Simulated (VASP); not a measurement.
# In2Si2O7 (C2/m) in VASP: notebook

The runs below take In2Si2O7 through single point, with PBE.

Everything below comes from runs of VASP 6.6.1. Logs are shortened: lines on timing, memory, paths and dates and some standing lists are left out, and cuts for length are marked.

### 1 Starting point

Symmetry: C2/m, No. 12, monoclinic system. Conventional cell: a = 6.626 Å, b = 8.604 Å, c = 4.707 Å, α = 90.00°, β = 102.94°, γ = 90.00°. In (site symmetry 2) has 6 O at 2.11 to 2.25 Å as nearest neighbours. Si (site symmetry m) has 4 O at 1.61 to 1.64 Å as nearest neighbours. O (site symmetry 1) is surrounded by 1 Si at 1.64 Å. Around O (site symmetry m) lie 1 Si at 1.62 Å. O (site symmetry 2/m) has 2 Si at 1.61 Å as nearest neighbours.

### 2 Single point, PBE

Input file INCAR:

```
SYSTEM = In2Si2O7
PREC = Accurate ; ENCUT = 900
EDIFF = 1E-8 ; ISMEAR = 0
SIGMA = 0.05 ; LREAL = .FALSE.
LASPH = .TRUE. ; NELM = 100
ALGO = Normal ; ISIF = 2
LWAVE = .FALSE. ; LCHARG = .FALSE.
GGA = PE ; NBANDS = 49
ADDGRID = .FALSE.
```

Input file KPOINTS:

```
regular mesh
0
G
  7 7 7
  0 0 0
```

Input file POSCAR:

```
In2Si2O7
1.0
    3.3130000000     -4.3020000000      0.0000000000
    3.3130000000      4.3020000000      0.0000000000
   -1.0540412082      0.0000000000      4.5874661995
In Si O
2 2 7
Direct
    0.3077100000      0.6922900000      0.0000000000
    0.6922900000      0.3077100000      0.0000000000
    0.7797000000      0.7797000000      0.5899000000
    0.2203000000      0.2203000000      0.4101000000
    0.3912000000      0.0784000000      0.2183000000
    0.9216000000      0.6088000000      0.7817000000
    0.6088000000      0.9216000000      0.7817000000
    0.0784000000      0.3912000000      0.2183000000
    0.6098000000      0.6098000000      0.2823000000
    0.3902000000      0.3902000000      0.7177000000
    0.0000000000      0.0000000000      0.5000000000
```

Potentials or basis: VASP PAW PBE potentials, release 64 (In_d, Si, O_s).

Command:

```
$ cat potpaw_PBE.64/In_d/POTCAR potpaw_PBE.64/Si/POTCAR potpaw_PBE.64/O_s/POTCAR > POTCAR
$ mpirun -np 1 vasp_std > vasp.out
```

OUTCAR:

```text
SYSTEM = In2Si2O7
   PREC = Accurate
   ENCUT = 900
   EDIFF = 1E-8
   ISMEAR = 0
   LREAL = .FALSE.
   LASPH = .TRUE.
   NELM = 100
   ISIF = 2
   GGA = PE

 ion  position               nearest neighbor table
   1  0.308  0.692  0.000-   5 2.11   6 2.11   9 2.14  10 2.14   7 2.25   8 2.25   2 3.31   3 3.39
                             4 3.39   3 3.40   4 3.40   4 3.41   3 3.41   2 3.46   2 3.46
   2  0.692  0.308  0.000-   7 2.11   8 2.11   9 2.14  10 2.14   5 2.25   6 2.25   1 3.31   3 3.39
                             4 3.39   3 3.40   4 3.40   4 3.41   3 3.41   1 3.46   1 3.46
   3  0.780  0.780  0.590-  11 1.61   9 1.62   6 1.64   7 1.64   1 3.39   2 3.39   1 3.40   2 3.40
                             1 3.41   2 3.41
   4  0.220  0.220  0.410-  11 1.61  10 1.62   5 1.64   8 1.64   1 3.39   2 3.39   1 3.40   2 3.40
                             1 3.41   2 3.41
   5  0.391  0.078  0.218-   4 1.64   1 2.11   2 2.25
   6  0.922  0.609  0.782-   3 1.64   1 2.11   2 2.25
   7  0.609  0.922  0.782-   3 1.64   2 2.11   1 2.25
   8  0.078  0.391  0.218-   4 1.64   2 2.11   1 2.25
   9  0.610  0.610  0.282-   3 1.62   2 2.14   1 2.14
  10  0.390  0.390  0.718-   4 1.62   2 2.14   1 2.14
  11  0.000  0.000  0.500-   3 1.61   4 1.61

  LATTYP: Found a base centered monoclinic cell.
 ALAT       =     6.6260000000
 B/A-ratio  =     1.2985209780
 C/A-ratio  =     0.7103833384
 COS(beta)  =    -0.2239305732

  Lattice vectors:

 A1 = (   3.3130000000,  -4.3020000000,   0.0000000000)
 A2 = (   3.3130000000,   4.3020000000,   0.0000000000)
 A3 = (  -1.0540412082,   0.0000000000,   4.5874661995)

Analysis of symmetry for initial positions (statically):
=====================================================================
 Subroutine PRICEL returns:
 Original cell was already a primitive cell.

 Routine SETGRP: Setting up the symmetry group for a
 base centered monoclinic supercell.

 Subroutine GETGRP returns: Found  4 space group operations
 (whereof  4 operations were pure point group operations)
 out of a pool of  4 trial point group operations.

The static configuration has the point symmetry C_2h.

Analysis of symmetry for dynamics (positions and initial velocities):
=====================================================================
 Subroutine PRICEL returns:
 Original cell was already a primitive cell.

 Routine SETGRP: Setting up the symmetry group for a
 base centered monoclinic supercell.

 Subroutine GETGRP returns: Found  4 space group operations
 (whereof  4 operations were pure point group operations)
 out of a pool of  4 trial point group operations.

The dynamic configuration has the point symmetry C_2h.

 Subroutine INISYM returns: Found  4 space group operations
 (whereof  4 operations are pure point group operations),
 and found     1 'primitive' translations

----------------------------------------------------------------------------------------

                                     Primitive cell

  volume of cell :     130.7660

  direct lattice vectors                    reciprocal lattice vectors
     3.313000000 -4.302000000  0.000000000     0.150920616 -0.116225012  0.034676342
     3.313000000  4.302000000  0.000000000     0.150920616  0.116225012  0.034676342
    -1.054041208  0.000000000  4.587466199     0.000000000  0.000000000  0.217985257

  length of vectors
     5.429840974  5.429840974  4.707000000     0.193617495  0.193617495  0.217985257

  position of ions in fractional coordinates (direct lattice)
     0.307710000  0.692290000  0.000000000
     0.692290000  0.307710000  0.000000000
     0.779700000  0.779700000  0.589900000
     0.220300000  0.220300000  0.410100000
     0.391200000  0.078400000  0.218300000
     0.921600000  0.608800000  0.781700000
     0.608800000  0.921600000  0.781700000
     0.078400000  0.391200000  0.218300000
     0.609800000  0.609800000  0.282300000
     0.390200000  0.390200000  0.717700000
     0.000000000  0.000000000  0.500000000

  ion indices of the primitive-cell ions
   primitive index   ion index
                 1           1
                 2           2
                 3           3
                 4           4
                 5           5
                 6           6
                 7           7
                 8           8
                 9           9
                10          10
                11          11

----------------------------------------------------------------------------------------

 KPOINTS: regular mesh

Automatic generation of k-mesh.
 Grid dimensions read from file:
 generate k-points for:    7    7    7

 Generating k-lattice:

  Cartesian coordinates                     Fractional coordinates (reciprocal lattice)
     0.021560088 -0.016603573  0.004953763     0.142857143  0.000000000  0.000000000
     0.021560088  0.016603573  0.004953763     0.000000000  0.142857143  0.000000000
     0.000000000  0.000000000  0.031140751     0.000000000  0.000000000  0.142857143

  Length of vectors
     0.027659642  0.027659642  0.031140751

  Shift w.r.t. Gamma in fractional coordinates (k-lattice)
     0.000000000  0.000000000  0.000000000

 Subroutine IBZKPT returns following result:
 ===========================================

 Found    100 irreducible k-points:

 Following reciprocal coordinates:
            Coordinates               Weight
  0.000000  0.000000  0.000000      1.000000
  0.142857 -0.000000  0.000000      4.000000
  0.285714  0.000000 -0.000000      4.000000
  0.428571  0.000000 -0.000000      4.000000
  0.142857  0.142857 -0.000000      2.000000
  0.285714  0.142857  0.000000      4.000000
[... 16 lines left out ...]
 -0.142857  0.000000  0.142857      4.000000
  0.142857  0.142857  0.142857      2.000000
 [... further k-points ...]
   k-points           NKPTS =    100   k-points in BZ     NKDIM =    100   number of bands    NBANDS=     49
   number of dos      NEDOS =    301   number of ions     NIONS =     11
   total plane-waves  NPLWV = 139968
   dimension x,y,z NGX =    54 NGY =   54 NGZ =   48
   dimension x,y,z NGXF=   108 NGYF=  108 NGZF=   96
   ions per type =               2   2   7
   NGX,Y,Z   is equivalent  to a cutoff of  16.53, 16.53, 16.95 a.u.
   NGXF,Y,Z  is equivalent  to a cutoff of  33.07, 33.07, 33.91 a.u.
 SYSTEM =  In2Si2O7
   PREC   = accura    normal or accurate (medium, high low for compatibility)
   ISTART =      0    job   : 0-new  1-cont  2-samecut
   ICHARG =      2    charge: 1-file 2-atom 10-const
   ISPIN  =      1    spin polarized calculation?
   LNONCOLLINEAR =      F non collinear calculations
   LSORBIT =      F    spin-orbit coupling
   LASPH  =      T    aspherical Exc in radial PAW
   ENCUT  =  900.0 eV  66.15 Ry    8.13 a.u.  13.28 13.28 11.51*2*pi/ulx,y,z
   NELM   =    100;   NELMIN=  2; NELMDL= -5     # of ELM steps
   EDIFF  = 0.1E-07   stopping-criterion for ELM
   LREAL  =      F    real-space projection
   EDIFFG = 0.1E-06   stopping-criterion for IOM
   NSW    =      0    number of steps for IOM
   IBRION =     -1    ionic relax: 0-MD 1-quasi-New 2-CG
   NFREE  =      0    steps in history (QN), initial steepest desc. (CG)
   ISIF   =      2    stress and relaxation
   ISYM   =      2    0-nonsym 1-usesym 2-fastsym
   POTIM  = 0.5000    time-step for ionic-motion
   TEBEG  =    0.0;   TEEND  =   0.0 temperature during run
   PSTRESS=    0.0 pullay stress
   NELECT =      76.0000    total number of electrons
   NUPDOWN=      -1.0000    fix difference up-down
   EMIN   =  10.00;   EMAX   =-10.00  energy-range for DOS
   EFERMI =   0.00;   METHOD = LEGACY
   ISMEAR =     0;   SIGMA  =   0.05  broadening in eV -4-tet -1-fermi 0-gaus
   EFERMI_NEDOS =   21; number of points for ismear=-14 and -15
   IALGO  =     38    algorithm
   IMIX   =      4    mixing-type and parameters
     AMIX     =   0.40;   BMIX     =  1.00
     AMIX_MAG =   1.60;   BMIX_MAG =  1.00
  volume/ion in A,a.u.               =      11.89        80.22
  Fermi-wavevector in a.u.,A,eV,Ry     =   1.366201  2.581745 25.395328  1.866504
  Thomas-Fermi vector in A             =   2.492362
   LORBIT       =      0    0 simple, 1 ext, 2 COOP (PROOUT), +10 PAW based schemes
   GGA     = PE    functional components
   LHFCALC =     F    Hartree Fock is set to
   AEXX    =    0.0000 exact exchange contribution
   IVDW    =     0    specifies the selected vdW correction
   LEPSILON=     F    determine dielectric tensor
   LRPA    =     F    only Hartree local field effects (RPA)
 non-spin polarized calculation
 Gauss-broadening in eV      SIGMA  =   0.05
  energy-cutoff  :      900.00
  volume of cell :      130.77
 maximum number of plane-waves:      8041
 NGX is ok and might be reduce to    54
   NGX = 27   NGY = 27   NGZ = 23

 number of electron      76.0000003 magnetization

 Free energy of the ion-electron system (eV)
  ---------------------------------------------------
  ext. energy  EPLUGINS =         0.00000000
  ---------------------------------------------------
  free energy    TOTEN  =       -75.02490399 eV

  energy without entropy =      -75.02490399  energy(sigma->0) =      -75.02490399

 E-fermi :   4.6395     XC(G=0): -10.5203

 val. band max:        4.3316985982   @ k =   0.0000   0.0000   0.0000
 cond. band min:       7.4505789085   @ k =   0.0000   0.0000   0.0000
 fundamental gap:      3.1188803103
 Fermi energy:         4.6394691712

 k-point     1 :       0.0000    0.0000    0.0000
  band No.  band energies     occupation
      1     -14.7641      2.00000
      2     -13.4481      2.00000
      3     -13.2069      2.00000
      4     -12.8323      2.00000
      5     -12.7110      2.00000
      6     -12.6480      2.00000
[... 41 lines left out ...]
     48      15.9369      0.00000
     49      15.9534      0.00000

 k-point     2 :       0.1429   -0.0000    0.0000
  band No.  band energies     occupation
      1     -14.7217      2.00000
      2     -13.5914      2.00000
      3     -13.0920      2.00000
      4     -12.8488      2.00000
      5     -12.7273      2.00000
      6     -12.6365      2.00000
[... 41 lines left out ...]
     48      15.8548      0.00000
     49      15.8879      0.00000

 k-point     3 :       0.2857    0.0000   -0.0000
  band No.  band energies     occupation
      1     -14.6038      2.00000
      2     -13.8198      2.00000
      3     -12.9819      2.00000
      4     -12.8523      2.00000
      5     -12.7466      2.00000
      6     -12.6285      2.00000
[... 41 lines left out ...]
     48      15.5392      0.00000
     49      15.7296      0.00000

 k-point     4 :       0.4286    0.0000   -0.0000
  band No.  band energies     occupation
      1     -14.4546      2.00000
      2     -14.0258      2.00000
      3     -12.9875      2.00000
      4     -12.7855      2.00000
      5     -12.7483      2.00000
      6     -12.6539      2.00000
[... 977 lines left out ...]
     48      15.4663      0.00000
     49      15.6826      0.00000

 k-point    23 :      -0.1429    0.0000    0.1429
  band No.  band energies     occupation
      1     -14.6923      2.00000
      2     -13.6191      2.00000
      3     -13.0610      2.00000
      4     -12.8460      2.00000
      5     -12.7282      2.00000
      6     -12.6753      2.00000
[... 41 lines left out ...]
     48      15.4160      0.00000
     49      16.0435      0.00000

 k-point    24 :       0.1429    0.1429    0.1429
  band No.  band energies     occupation
      1     -14.5862      2.00000
      2     -13.7271      2.00000
      3     -13.0343      2.00000
      4     -12.8590      2.00000
      5     -12.8049      2.00000
      6     -12.6853      2.00000
[... 41 lines left out ...]
     48      15.4947      0.00000
     49      15.8742      0.00000

 [... further k-points ...]

------------------------ aborting loop because EDIFF is reached ----------------------------------------

  FORCE on cell =-STRESS in cart. coord.  units (eV):
  Direction    XX          YY          ZZ          XY          YZ          ZX
  --------------------------------------------------------------------------------------
  -------------------------------------------------------------------------------------
  Total        6.8979565      7.1778447      6.7809203      0.0000000      0.0000000      0.6319809
  in kB       84.5154910     87.9447510     83.0815335      0.0000000      0.0000000      7.7431879
  external PRESSURE =      85.1805918 kB  Pullay stress =       0.0000000 kB

 VOLUME and BASIS-vectors are now :
 -----------------------------------------------------------------------------
  energy-cutoff  :      900.00
  volume of cell :      130.77
      direct lattice vectors                 reciprocal lattice vectors
     3.313000000 -4.302000000  0.000000000     0.150920616 -0.116225012  0.034676342
     3.313000000  4.302000000  0.000000000     0.150920616  0.116225012  0.034676342
    -1.054041208  0.000000000  4.587466199     0.000000000  0.000000000  0.217985257

 POSITION                                       TOTAL-FORCE (eV/Angst)
 -----------------------------------------------------------------------------------
      3.31300      1.65446      0.00000         0.000000      0.093121      0.000000
      3.31300     -1.65446      0.00000         0.000000     -0.093121     -0.000000
      4.54451      0.00000      2.70615        -0.022351      0.000000      0.098958
      1.02745      0.00000      1.88132         0.022351      0.000000     -0.098958
      1.32569     -1.34567      1.00144         0.095657     -0.181243     -0.030338
      4.24627     -1.34567      3.58602        -0.095657     -0.181243      0.030338
      4.24627      1.34567      3.58602        -0.095657      0.181243      0.030338
      1.32569      1.34567      1.00144         0.095657      0.181243     -0.030338
      3.74298      0.00000      1.29504        -0.192344      0.000000     -0.179075
      1.82898      0.00000      3.29242         0.192344      0.000000      0.179075
     -0.52702      0.00000      2.29373         0.000000      0.000000      0.000000
 -----------------------------------------------------------------------------------
    total drift:                                0.000000      0.000000     -0.000000

  FREE ENERGIE OF THE ION-ELECTRON SYSTEM (eV)
  ---------------------------------------------------
  free  energy   TOTEN  =       -75.0249039904 eV

  energy  without entropy=      -75.0249039904  energy(sigma->0) =      -75.02490399
```

Run time: 22 min. Hardware: 1 thread of Intel Xeon 6975P-C (Granite Rapids), shared host; peak memory 1.2 GiB.

What came out:

```yaml
Free_energy: -75.0249 eV
Pressure: 8.5 GPa
Largest_force: 0.263 eV/Å
Band_gap_on_the_k_mesh: 3.12 eV, direct
```

Forces in eV/Å, atoms in the order of the input:
```
In   0.000  0.093  0.000
In   0.000 -0.093  0.000
Si  -0.022  0.000  0.099
Si   0.022  0.000 -0.099
O    0.096 -0.181 -0.030
O   -0.096 -0.181  0.030
O   -0.096  0.181  0.030
O    0.096  0.181 -0.030
O   -0.192  0.000 -0.179
O    0.192  0.000  0.179
O    0.000  0.000  0.000
```

Caveat: spin-orbit coupling is left out, which moves the levels of the heavy elements; an odd mesh through Γ misses points on the zone boundary, where band edges often lie.

### 3 Single point, PBE

Changes to INCAR since step 2:

```diff
@@ -1,4 +1,4 @@
 SYSTEM = In2Si2O7
-PREC = Accurate ; ENCUT = 900
-EDIFF = 1E-8 ; ISMEAR = 0
+PREC = Accurate ; ENCUT = 500
+EDIFF = 1E-7 ; ISMEAR = 0
 SIGMA = 0.05 ; LREAL = .FALSE.
```

Input file KPOINTS:

```
regular mesh
0
G
  6 6 6
  0 0 0
```

POSCAR is that of step 2.

Potentials or basis: VASP PAW PBE potentials, release 64 (In_d, Si, O_s).

Command:

```
$ cat potpaw_PBE.64/In_d/POTCAR potpaw_PBE.64/Si/POTCAR potpaw_PBE.64/O_s/POTCAR > POTCAR
$ mpirun -np 1 vasp_std > vasp.out
```

OUTCAR:

```text
SYSTEM = In2Si2O7
   PREC = Accurate
   ENCUT = 500
   EDIFF = 1E-7
   ISMEAR = 0
   LREAL = .FALSE.
   LASPH = .TRUE.
   NELM = 100
   ISIF = 2
   GGA = PE

 Found     68 irreducible k-points:

 Following reciprocal coordinates:
            Coordinates               Weight
  0.000000  0.000000  0.000000      1.000000
  0.166667  0.000000 -0.000000      4.000000
  0.333333  0.000000  0.000000      4.000000
[... 398 lines left out ...]
  in kB       81.4629964     84.9520864     80.0873192      0.0000000      0.0000000      7.7424555
  external PRESSURE =      82.1674674 kB  Pullay stress =       0.0000000 kB

 VOLUME and BASIS-vectors are now :
 -----------------------------------------------------------------------------
  energy-cutoff  :      500.00
  volume of cell :      130.77
      direct lattice vectors                 reciprocal lattice vectors
     3.313000000 -4.302000000  0.000000000     0.150920616 -0.116225012  0.034676342
     3.313000000  4.302000000  0.000000000     0.150920616  0.116225012  0.034676342
    -1.054041208  0.000000000  4.587466199     0.000000000  0.000000000  0.217985257

 POSITION                                       TOTAL-FORCE (eV/Angst)
 -----------------------------------------------------------------------------------
      3.31300      1.65446      0.00000        -0.000000      0.093704     -0.000000
      3.31300     -1.65446      0.00000        -0.000000     -0.093704      0.000000
      4.54451      0.00000      2.70615        -0.023407      0.000000      0.099606
      1.02745      0.00000      1.88132         0.023407      0.000000     -0.099606
      1.32569     -1.34567      1.00144         0.096388     -0.184316     -0.032856
      4.24627     -1.34567      3.58602        -0.096388     -0.184316      0.032856
      4.24627      1.34567      3.58602        -0.096388      0.184316      0.032856
      1.32569      1.34567      1.00144         0.096388      0.184316     -0.032856
      3.74298      0.00000      1.29504        -0.195773      0.000000     -0.182634
      1.82898      0.00000      3.29242         0.195773      0.000000      0.182634
     -0.52702      0.00000      2.29373        -0.000000     -0.000000      0.000000
 -----------------------------------------------------------------------------------
    total drift:                                0.000000      0.000000     -0.000000

  FREE ENERGIE OF THE ION-ELECTRON SYSTEM (eV)
  ---------------------------------------------------
  free  energy   TOTEN  =       -75.0095904893 eV

  energy  without entropy=      -75.0095904893  energy(sigma->0) =      -75.00959049
```

Wall time 4.4 min (1 thread of Intel Xeon 6975P-C (Granite Rapids), shared host); peak memory 0.44 GiB.

These settings aren't checked as converged: the numbers below hold their error.

What came out:

| Property | Result |
| --- | --- |
| Free energy | -75.0096 eV |
| Pressure | 8.2 GPa |
| Largest force | 0.268 eV/Å |
| Band gap on the k mesh | 3.12 eV, direct |

Caveat: spin-orbit coupling is left out, which moves the levels of the heavy elements.

### 4 Single point, PBE

INCAR is that of step 3.

Input file KPOINTS:

```
regular mesh
0
G
  7 7 7
  0 0 0
```

POSCAR is that of step 3.

Command:

```
$ cat potpaw_PBE.64/In_d/POTCAR potpaw_PBE.64/Si/POTCAR potpaw_PBE.64/O_s/POTCAR > POTCAR
$ mpirun -np 1 vasp_std > vasp.out
```

Run time: 6.9 min. Hardware: 1 thread of Intel Xeon 6975P-C (Granite Rapids), shared host; peak memory 0.55 GiB.

These settings aren't checked as converged: the numbers below hold their error.

What came out:

| Property | Result |
| --- | --- |
| Free energy | -75.0096 eV |
| Pressure | 8.2 GPa |
| Largest force | 0.268 eV/Å |
| Band gap on the k mesh | 3.12 eV, direct |

Caveat: spin-orbit coupling is left out, which moves the levels of the heavy elements; an odd mesh through Γ misses points on the zone boundary, where band edges often lie.
